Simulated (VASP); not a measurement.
# MgCu4Sn (F-43m) in VASP: a series of runs

Runs on MgCu4Sn. Level: r2SCAN. Tasks: single point.

All numbers are computed with VASP 6.6.1; they aren't measurements. Logs are shortened: lines on timing, memory, paths and dates and some standing lists are left out, and cuts for length are marked.

**1. The cell of the first run**

Symmetry: F-43m, No. 216, cubic system. Conventional cell: a = 7.086 Å, b = 7.086 Å, c = 7.086 Å, α = 90.00°, β = 90.00°, γ = 90.00°. Within 3.9 Å of Mg (site symmetry -43m) lie 12 Cu at 2.94 Å and 4 Sn at 3.07 Å. Within 3.3 Å of Cu (site symmetry 3m) lie 6 Cu at 2.50 to 2.52 Å and 3 Mg at 2.94 Å and 3 Sn at 2.94 Å. Sn (site symmetry -43m) has 12 Cu at 2.94 Å and 4 Mg at 3.07 Å within 3.9 Å.

**2. Single point, r2SCAN**

POSCAR reads:

```
MgCu4Sn
1.0
    0.0000000000      3.5429507000      3.5429507000
    3.5429507000      0.0000000000      3.5429507000
    3.5429507000      3.5429507000      0.0000000000
Mg Cu Sn
1 4 1
Direct
    0.2500000000      0.2500000000      0.2500000000
    0.6244931125      0.6244931125      0.6244931125
    0.1265206625      0.6244931125      0.6244931125
    0.6244931125      0.6244931125      0.1265206625
    0.6244931125      0.1265206625      0.6244931125
    0.0000000000      0.0000000000      0.0000000000
```

INCAR.step1 reads:

```
  ALGO = Normal
  EDIFF = 1E-4
  ENCUT = 520
  GGA = PE
  ISMEAR = -1
  LASPH = T
  LCHARG = F
  LREAL = F
  LWAVE = T
  NBANDS = 39
  NELM = 100
  PREC = Accurate
  SIGMA = 0.1
```

INCAR.step2 reads:

```
  ALGO = Normal
  EDIFF = 1E-7
  ENCUT = 520
  ISIF = 2
  ISMEAR = -1
  ISTART = 1
  LASPH = T
  LCHARG = F
  LMIXTAU = T
  LREAL = F
  LWAVE = F
  METAGGA = R2SCAN
  NBANDS = 39
  NELM = 100
  PREC = Accurate
  SIGMA = 0.1
```

KPOINTS reads:

```
k-points
0
Gamma
  8 8 8
```

Potentials or basis: VASP PAW PBE potentials, release 64 (Mg, Cu, Sn_d).

Started as:

```
cat potpaw_PBE.64/Mg/POTCAR potpaw_PBE.64/Cu/POTCAR potpaw_PBE.64/Sn_d/POTCAR > POTCAR
cp INCAR.step1 INCAR
mpirun -np 1 vasp_std > vasp.out
cp INCAR.step2 INCAR
mpirun -np 1 vasp_std > vasp.out
```

OUTCAR:

```text
EDIFF = 1E-7
   ENCUT = 520
   ISIF = 2
   ISMEAR = -1
   ISTART = 1
   LASPH = T
   LREAL = F
   METAGGA = R2SCAN
   NELM = 100
   PREC = Accurate

 ion  position               nearest neighbor table
   1  0.250  0.250  0.250-   3 2.94   4 2.94   5 2.94   2 2.94   2 2.94   2 2.94   3 2.94   3 2.94
                             4 2.94   5 2.94   4 2.94   5 2.94   6 3.07   6 3.07   6 3.07   6 3.07
   2  0.624  0.624  0.624-   3 2.50   4 2.50   5 2.50   3 2.52   5 2.52   4 2.52   1 2.94   1 2.94
                             1 2.94   6 2.94   6 2.94   6 2.94
   3  0.127  0.624  0.624-   2 2.50   4 2.50   5 2.50   5 2.52   4 2.52   2 2.52   1 2.94   1 2.94
                             1 2.94   6 2.94   6 2.94   6 2.94
   4  0.624  0.624  0.127-   2 2.50   3 2.50   5 2.50   5 2.52   3 2.52   2 2.52   1 2.94   1 2.94
                             1 2.94   6 2.94   6 2.94   6 2.94
   5  0.624  0.127  0.624-   2 2.50   3 2.50   4 2.50   3 2.52   4 2.52   2 2.52   1 2.94   1 2.94
                             1 2.94   6 2.94   6 2.94   6 2.94
   6  0.000  0.000  0.000-   4 2.94   5 2.94   3 2.94   4 2.94   3 2.94   5 2.94   2 2.94   2 2.94
                             2 2.94   3 2.94   4 2.94   5 2.94   1 3.07   1 3.07   1 3.07   1 3.07

  LATTYP: Found a face centered cubic cell.
 ALAT       =     7.0859014000

  Lattice vectors:

 A1 = (   0.0000000000,   3.5429507000,   3.5429507000)
 A2 = (   3.5429507000,   0.0000000000,   3.5429507000)
 A3 = (   3.5429507000,   3.5429507000,   0.0000000000)

Analysis of symmetry for initial positions (statically):
=====================================================================
 Subroutine PRICEL returns:
 Original cell was already a primitive cell.

 Routine SETGRP: Setting up the symmetry group for a
 face centered cubic supercell.

 Subroutine GETGRP returns: Found 24 space group operations
 (whereof 24 operations were pure point group operations)
 out of a pool of 48 trial point group operations.

The static configuration has the point symmetry T_d .

Analysis of symmetry for dynamics (positions and initial velocities):
=====================================================================
 Subroutine PRICEL returns:
 Original cell was already a primitive cell.

 Routine SETGRP: Setting up the symmetry group for a
 face centered cubic supercell.

 Subroutine GETGRP returns: Found 24 space group operations
 (whereof 24 operations were pure point group operations)
 out of a pool of 48 trial point group operations.

The dynamic configuration has the point symmetry T_d .

 Subroutine INISYM returns: Found 24 space group operations
 (whereof 24 operations are pure point group operations),
 and found     1 'primitive' translations

----------------------------------------------------------------------------------------

                                     Primitive cell

  volume of cell :      88.9458

  direct lattice vectors                    reciprocal lattice vectors
     0.000000000  3.542950700  3.542950700    -0.141125306  0.141125306  0.141125306
     3.542950700  0.000000000  3.542950700     0.141125306 -0.141125306  0.141125306
     3.542950700  3.542950700  0.000000000     0.141125306  0.141125306 -0.141125306

  length of vectors
     5.010488931  5.010488931  5.010488931     0.244436199  0.244436199  0.244436199

  position of ions in fractional coordinates (direct lattice)
     0.250000000  0.250000000  0.250000000
     0.624493112  0.624493112  0.624493112
     0.126520662  0.624493112  0.624493112
     0.624493112  0.624493112  0.126520662
     0.624493112  0.126520662  0.624493112
     0.000000000  0.000000000  0.000000000

  ion indices of the primitive-cell ions
   primitive index   ion index
                 1           1
                 2           2
                 3           3
                 4           4
                 5           5
                 6           6

----------------------------------------------------------------------------------------

 KPOINTS: k-points

Automatic generation of k-mesh.
 Grid dimensions read from file:
 generate k-points for:    8    8    8

 Generating k-lattice:

  Cartesian coordinates                     Fractional coordinates (reciprocal lattice)
    -0.017640663  0.017640663  0.017640663     0.125000000  0.000000000  0.000000000
     0.017640663 -0.017640663  0.017640663     0.000000000  0.125000000  0.000000000
     0.017640663  0.017640663 -0.017640663     0.000000000  0.000000000  0.125000000

  Length of vectors
     0.030554525  0.030554525  0.030554525

  Shift w.r.t. Gamma in fractional coordinates (k-lattice)
     0.000000000  0.000000000  0.000000000

 Subroutine IBZKPT returns following result:
 ===========================================

 Found     29 irreducible k-points:

 Following reciprocal coordinates:
            Coordinates               Weight
  0.000000  0.000000  0.000000      1.000000
  0.125000  0.000000  0.000000      8.000000
  0.250000  0.000000  0.000000      8.000000
  0.375000  0.000000  0.000000      8.000000
  0.500000  0.000000  0.000000      4.000000
  0.125000  0.125000  0.000000      6.000000
[... 16 lines left out ...]
  0.500000  0.250000  0.125000     48.000000
 -0.375000  0.250000  0.125000     24.000000
 [... further k-points ...]
   k-points           NKPTS =     29   k-points in BZ     NKDIM =     29   number of bands    NBANDS=     39
   number of dos      NEDOS =    301   number of ions     NIONS =      6
   total plane-waves  NPLWV =  64000
   dimension x,y,z NGX =    40 NGY =   40 NGZ =   40
   dimension x,y,z NGXF=    80 NGYF=   80 NGZF=   80
   ions per type =               1   4   1
   NGX,Y,Z   is equivalent  to a cutoff of  13.27, 13.27, 13.27 a.u.
   NGXF,Y,Z  is equivalent  to a cutoff of  26.54, 26.54, 26.54 a.u.
 SYSTEM =  unknown system
   PREC   = accura    normal or accurate (medium, high low for compatibility)
   ISTART =      1    job   : 0-new  1-cont  2-samecut
   ICHARG =      0    charge: 1-file 2-atom 10-const
   ISPIN  =      1    spin polarized calculation?
   LNONCOLLINEAR =      F non collinear calculations
   LSORBIT =      F    spin-orbit coupling
   LASPH  =      T    aspherical Exc in radial PAW
   ENCUT  =  520.0 eV  38.22 Ry    6.18 a.u.   9.32  9.32  9.32*2*pi/ulx,y,z
   NELM   =    100;   NELMIN=  2; NELMDL=  0     # of ELM steps
   EDIFF  = 0.1E-06   stopping-criterion for ELM
   LREAL  =      F    real-space projection
   EDIFFG = 0.1E-05   stopping-criterion for IOM
   NSW    =      0    number of steps for IOM
   IBRION =     -1    ionic relax: 0-MD 1-quasi-New 2-CG
   NFREE  =      0    steps in history (QN), initial steepest desc. (CG)
   ISIF   =      2    stress and relaxation
   ISYM   =      2    0-nonsym 1-usesym 2-fastsym
   POTIM  = 0.5000    time-step for ionic-motion
   TEBEG  =    0.0;   TEEND  =   0.0 temperature during run
   PSTRESS=    0.0 pullay stress
   NELECT =      60.0000    total number of electrons
   NUPDOWN=      -1.0000    fix difference up-down
   EMIN   =  10.00;   EMAX   =-10.00  energy-range for DOS
   EFERMI =   0.00;   METHOD = LEGACY
   ISMEAR =    -1;   SIGMA  =   0.10  broadening in eV -4-tet -1-fermi 0-gaus
   EFERMI_NEDOS =   21; number of points for ismear=-14 and -15
   IALGO  =     38    algorithm
   IMIX   =      4    mixing-type and parameters
     AMIX     =   0.40;   BMIX     =  1.00
     AMIX_MAG =   1.60;   BMIX_MAG =  1.00
  volume/ion in A,a.u.               =      14.82       100.04
  Fermi-wavevector in a.u.,A,eV,Ry     =   1.435765  2.713203 28.047352  2.061422
  Thomas-Fermi vector in A             =   2.555028
   LORBIT       =      0    0 simple, 1 ext, 2 COOP (PROOUT), +10 PAW based schemes
   METAGGA = R2SCAN    functional components
   LHFCALC =     F    Hartree Fock is set to
   AEXX    =    0.0000 exact exchange contribution
   IVDW    =     0    specifies the selected vdW correction
   LEPSILON=     F    determine dielectric tensor
   LRPA    =     F    only Hartree local field effects (RPA)
 non-spin polarized calculation
  energy-cutoff  :      520.00
  volume of cell :       88.95
 maximum number of plane-waves:      2421
 NGX is ok and might be reduce to    40
   NGX = 19   NGY = 19   NGZ = 19

 number of electron      60.0000037 magnetization

 Free energy of the ion-electron system (eV)
  ---------------------------------------------------
  ext. energy  EPLUGINS =         0.00000000
  ---------------------------------------------------
  free energy    TOTEN  =       -72.88383250 eV

  energy without entropy =      -72.84380091  energy(sigma->0) =      -72.86381671

 E-fermi :   7.2767     XC(G=0): -12.5575

 val. band max:        7.2687293424   @ k =   0.5000   0.3750   0.0000
 cond. band min:       7.4610408744   @ k =   0.3750   0.2500   0.0000
 fundamental gap:      0.1923115320
 Fermi energy:         7.2767402147

 k-point     1 :       0.0000    0.0000    0.0000
  band No.  band energies     occupation
      1     -14.7627      2.00000
      2     -14.7627      2.00000
      3     -14.7627      2.00000
      4     -14.7551      2.00000
      5     -14.7551      2.00000
      6      -3.3729      2.00000
[... 31 lines left out ...]
     38      12.7279      0.00000
     39      12.7279      0.00000

 k-point     2 :       0.1250    0.0000    0.0000
  band No.  band energies     occupation
      1     -14.7627      2.00000
      2     -14.7624      2.00000
      3     -14.7624      2.00000
      4     -14.7551      2.00000
      5     -14.7551      2.00000
      6      -3.2326      2.00000
[... 31 lines left out ...]
     38      13.4501      0.00000
     39      13.4502      0.00000

 k-point     3 :       0.2500    0.0000    0.0000
  band No.  band energies     occupation
      1     -14.7626      2.00000
      2     -14.7617      2.00000
      3     -14.7617      2.00000
      4     -14.7552      2.00000
      5     -14.7552      2.00000
      6      -2.8247      2.00000
[... 832 lines left out ...]
 k-point    23 :       0.5000    0.2500    0.1250
  band No.  band energies     occupation
      1     -14.7625      2.00000
      2     -14.7609      2.00000
      3     -14.7598      2.00000
      4     -14.7563      2.00000
      5     -14.7547      2.00000
      6      -1.9124      2.00000
[... 31 lines left out ...]
     38      15.1814      0.00000
     39      16.1484      0.00000

 k-point    24 :      -0.3750    0.2500    0.1250
  band No.  band energies     occupation
      1     -14.7619      2.00000
      2     -14.7613      2.00000
      3     -14.7596      2.00000
      4     -14.7561      2.00000
      5     -14.7549      2.00000
      6      -1.5370      2.00000
[... 31 lines left out ...]
     38      16.3359      0.00000
     39      16.7653      0.00000

 [... further k-points ...]
[... 5 lines left out ...]
  --------------------------------------------------------------------------------------
  -------------------------------------------------------------------------------------
  Total       -2.2666347     -2.2666347     -2.2666347      0.0000000      0.0000000      0.0000000
  in kB      -40.8288164    -40.8288164    -40.8288164      0.0000000      0.0000000      0.0000000
  external PRESSURE =     -40.8288164 kB  Pullay stress =       0.0000000 kB

 VOLUME and BASIS-vectors are now :
 -----------------------------------------------------------------------------
  energy-cutoff  :      520.00
  volume of cell :       88.95
      direct lattice vectors                 reciprocal lattice vectors
     0.000000000  3.542950700  3.542950700    -0.141125306  0.141125306  0.141125306
     3.542950700  0.000000000  3.542950700     0.141125306 -0.141125306  0.141125306
     3.542950700  3.542950700  0.000000000     0.141125306  0.141125306 -0.141125306

 POSITION                                       TOTAL-FORCE (eV/Angst)
 -----------------------------------------------------------------------------------
      1.77148      1.77148      1.77148         0.000000      0.000000      0.000000
      4.42510      4.42510      4.42510        -0.012911     -0.012911     -0.012911
      4.42510      2.66080      2.66080        -0.012911      0.012911      0.012911
      2.66080      2.66080      4.42510         0.012911      0.012911     -0.012911
      2.66080      4.42510      2.66080         0.012911     -0.012911      0.012911
      0.00000      0.00000      0.00000         0.000000      0.000000      0.000000
 -----------------------------------------------------------------------------------
    total drift:                                0.000014      0.000014      0.000015

  FREE ENERGIE OF THE ION-ELECTRON SYSTEM (eV)
  ---------------------------------------------------
  free  energy   TOTEN  =       -72.8838325013 eV

  energy  without entropy=      -72.8438009127  energy(sigma->0) =      -72.86381671
```

It took 20 min on 1 thread of AMD EPYC 7R13, shared host; peak memory 0.28 GiB.

Results:

```yaml
Free_energy: -72.8838 eV
Pressure: -4.1 GPa
Largest_force: 0.022 eV/Å
Band_gap_on_the_k_mesh: zero (band 30 reaches 7.83 eV, above the bottom of band 31 at 6.46 eV)
```

Forces in eV/Å, atoms in the order of the input:
```
Mg   0.000  0.000  0.000
Cu  -0.013 -0.013 -0.013
Cu  -0.013  0.013  0.013
Cu   0.013  0.013 -0.013
Cu   0.013 -0.013  0.013
Sn   0.000  0.000  0.000
```

Levels at points of the mesh, in eV from the Fermi level:
```
           k point  band 28  band 29  band 30  band 31  band 32  band 33
(0.00, 0.00, 0.00)    -0.96    -0.96    -0.96     0.90     2.05     2.05
(0.50, 0.00, 0.00)    -0.87    -0.87    -0.86     0.87     1.36     1.36
(0.50, 0.50, 0.00)    -2.01    -1.05    -1.05    -0.82     6.21     6.24
```

Caveat: the PAW data sets were made with another functional, which shifts forces and pressure a little; spin-orbit coupling is left out, which moves the levels of the heavy elements.

**3. Single point, r2SCAN**

This run uses another cell than the first one, of 15.11 Å³/atom, 1.019 times its volume.

POSCAR reads:

```
MgCu4Sn
1.0
    0.0000000000      3.5655178700      3.5655178700
    3.5655178700      0.0000000000      3.5655178700
    3.5655178700      3.5655178700      0.0000000000
Mg Cu Sn
1 4 1
Direct
    0.2500000000      0.2500000000      0.2500000000
    0.6244538612      0.6244538612      0.6244538612
    0.1266384165      0.6244538612      0.6244538612
    0.6244538612      0.6244538612      0.1266384165
    0.6244538612      0.1266384165      0.6244538612
    0.0000000000      0.0000000000      0.0000000000
```

INCAR.step1 reads:

```
  PREC = Accurate
  ENCUT = 520
  ISMEAR = -1
  SIGMA = 0.1
  LREAL = F
  LASPH = T
  NELM = 80
  NBANDS = 39
  GGA = PE
  ALGO = Normal
  EDIFF = 1E-4
  LWAVE = T
  LCHARG = F
```

INCAR.step2 reads:

```
  PREC = Accurate
  ENCUT = 520
  EDIFF = 1E-7
  ISMEAR = -1
  SIGMA = 0.1
  LREAL = F
  LASPH = T
  NELM = 80
  ALGO = Normal
  ISIF = 2
  LWAVE = F
  LCHARG = T
  METAGGA = R2SCAN
  LMIXTAU = T
  LELF = T
  LVHAR = T
  NBANDS = 39
  ISTART = 1
```

KPOINTS reads:

```
Automatic mesh
0
Gamma
  8 8 8
```

Potentials or basis: VASP PAW PBE potentials, release 64 (Mg, Cu, Sn_d).

Started as:

```
cat potpaw_PBE.64/Mg/POTCAR potpaw_PBE.64/Cu/POTCAR potpaw_PBE.64/Sn_d/POTCAR > POTCAR
cp INCAR.step1 INCAR
mpirun -np 1 vasp_std > vasp.out
cp INCAR.step2 INCAR
mpirun -np 1 vasp_std > vasp.out
```

It took 16 min on 1 thread of AMD EPYC 7R13, shared host; peak memory 0.29 GiB.

It converged, with:

```yaml
Free_energy: -72.8321 eV
Pressure: -5.8 GPa
Largest_force: 0.020 eV/Å
Band_gap_on_the_k_mesh: zero (band 30 reaches 7.61 eV, above the bottom of band 31 at 6.25 eV)
```

Forces on the atoms (eV/Å):
```
Mg   0.000  0.000  0.000
Cu  -0.011 -0.011 -0.011
Cu  -0.011  0.011  0.011
Cu   0.011  0.011 -0.011
Cu   0.011 -0.011  0.011
Sn   0.000  0.000  0.000
```

Levels at points of the mesh, in eV from the Fermi level:
```tsv
k point	band 27	band 28	band 29	band 30	band 31	band 32	band 33	band 34
(0.00, 0.00, 0.00)	-1.32	-0.92	-0.92	-0.92	0.86	2.01	2.01	2.01
(0.50, 0.00, 0.00)	-1.60	-0.86	-0.85	-0.85	0.82	1.34	1.34	5.54
(0.50, 0.50, 0.00)	-2.30	-2.00	-1.05	-1.05	-0.81	6.09	6.15	6.15
```

Caveat: the PAW data sets were made with another functional, which shifts forces and pressure a little; spin-orbit coupling is left out, which moves the levels of the heavy elements.
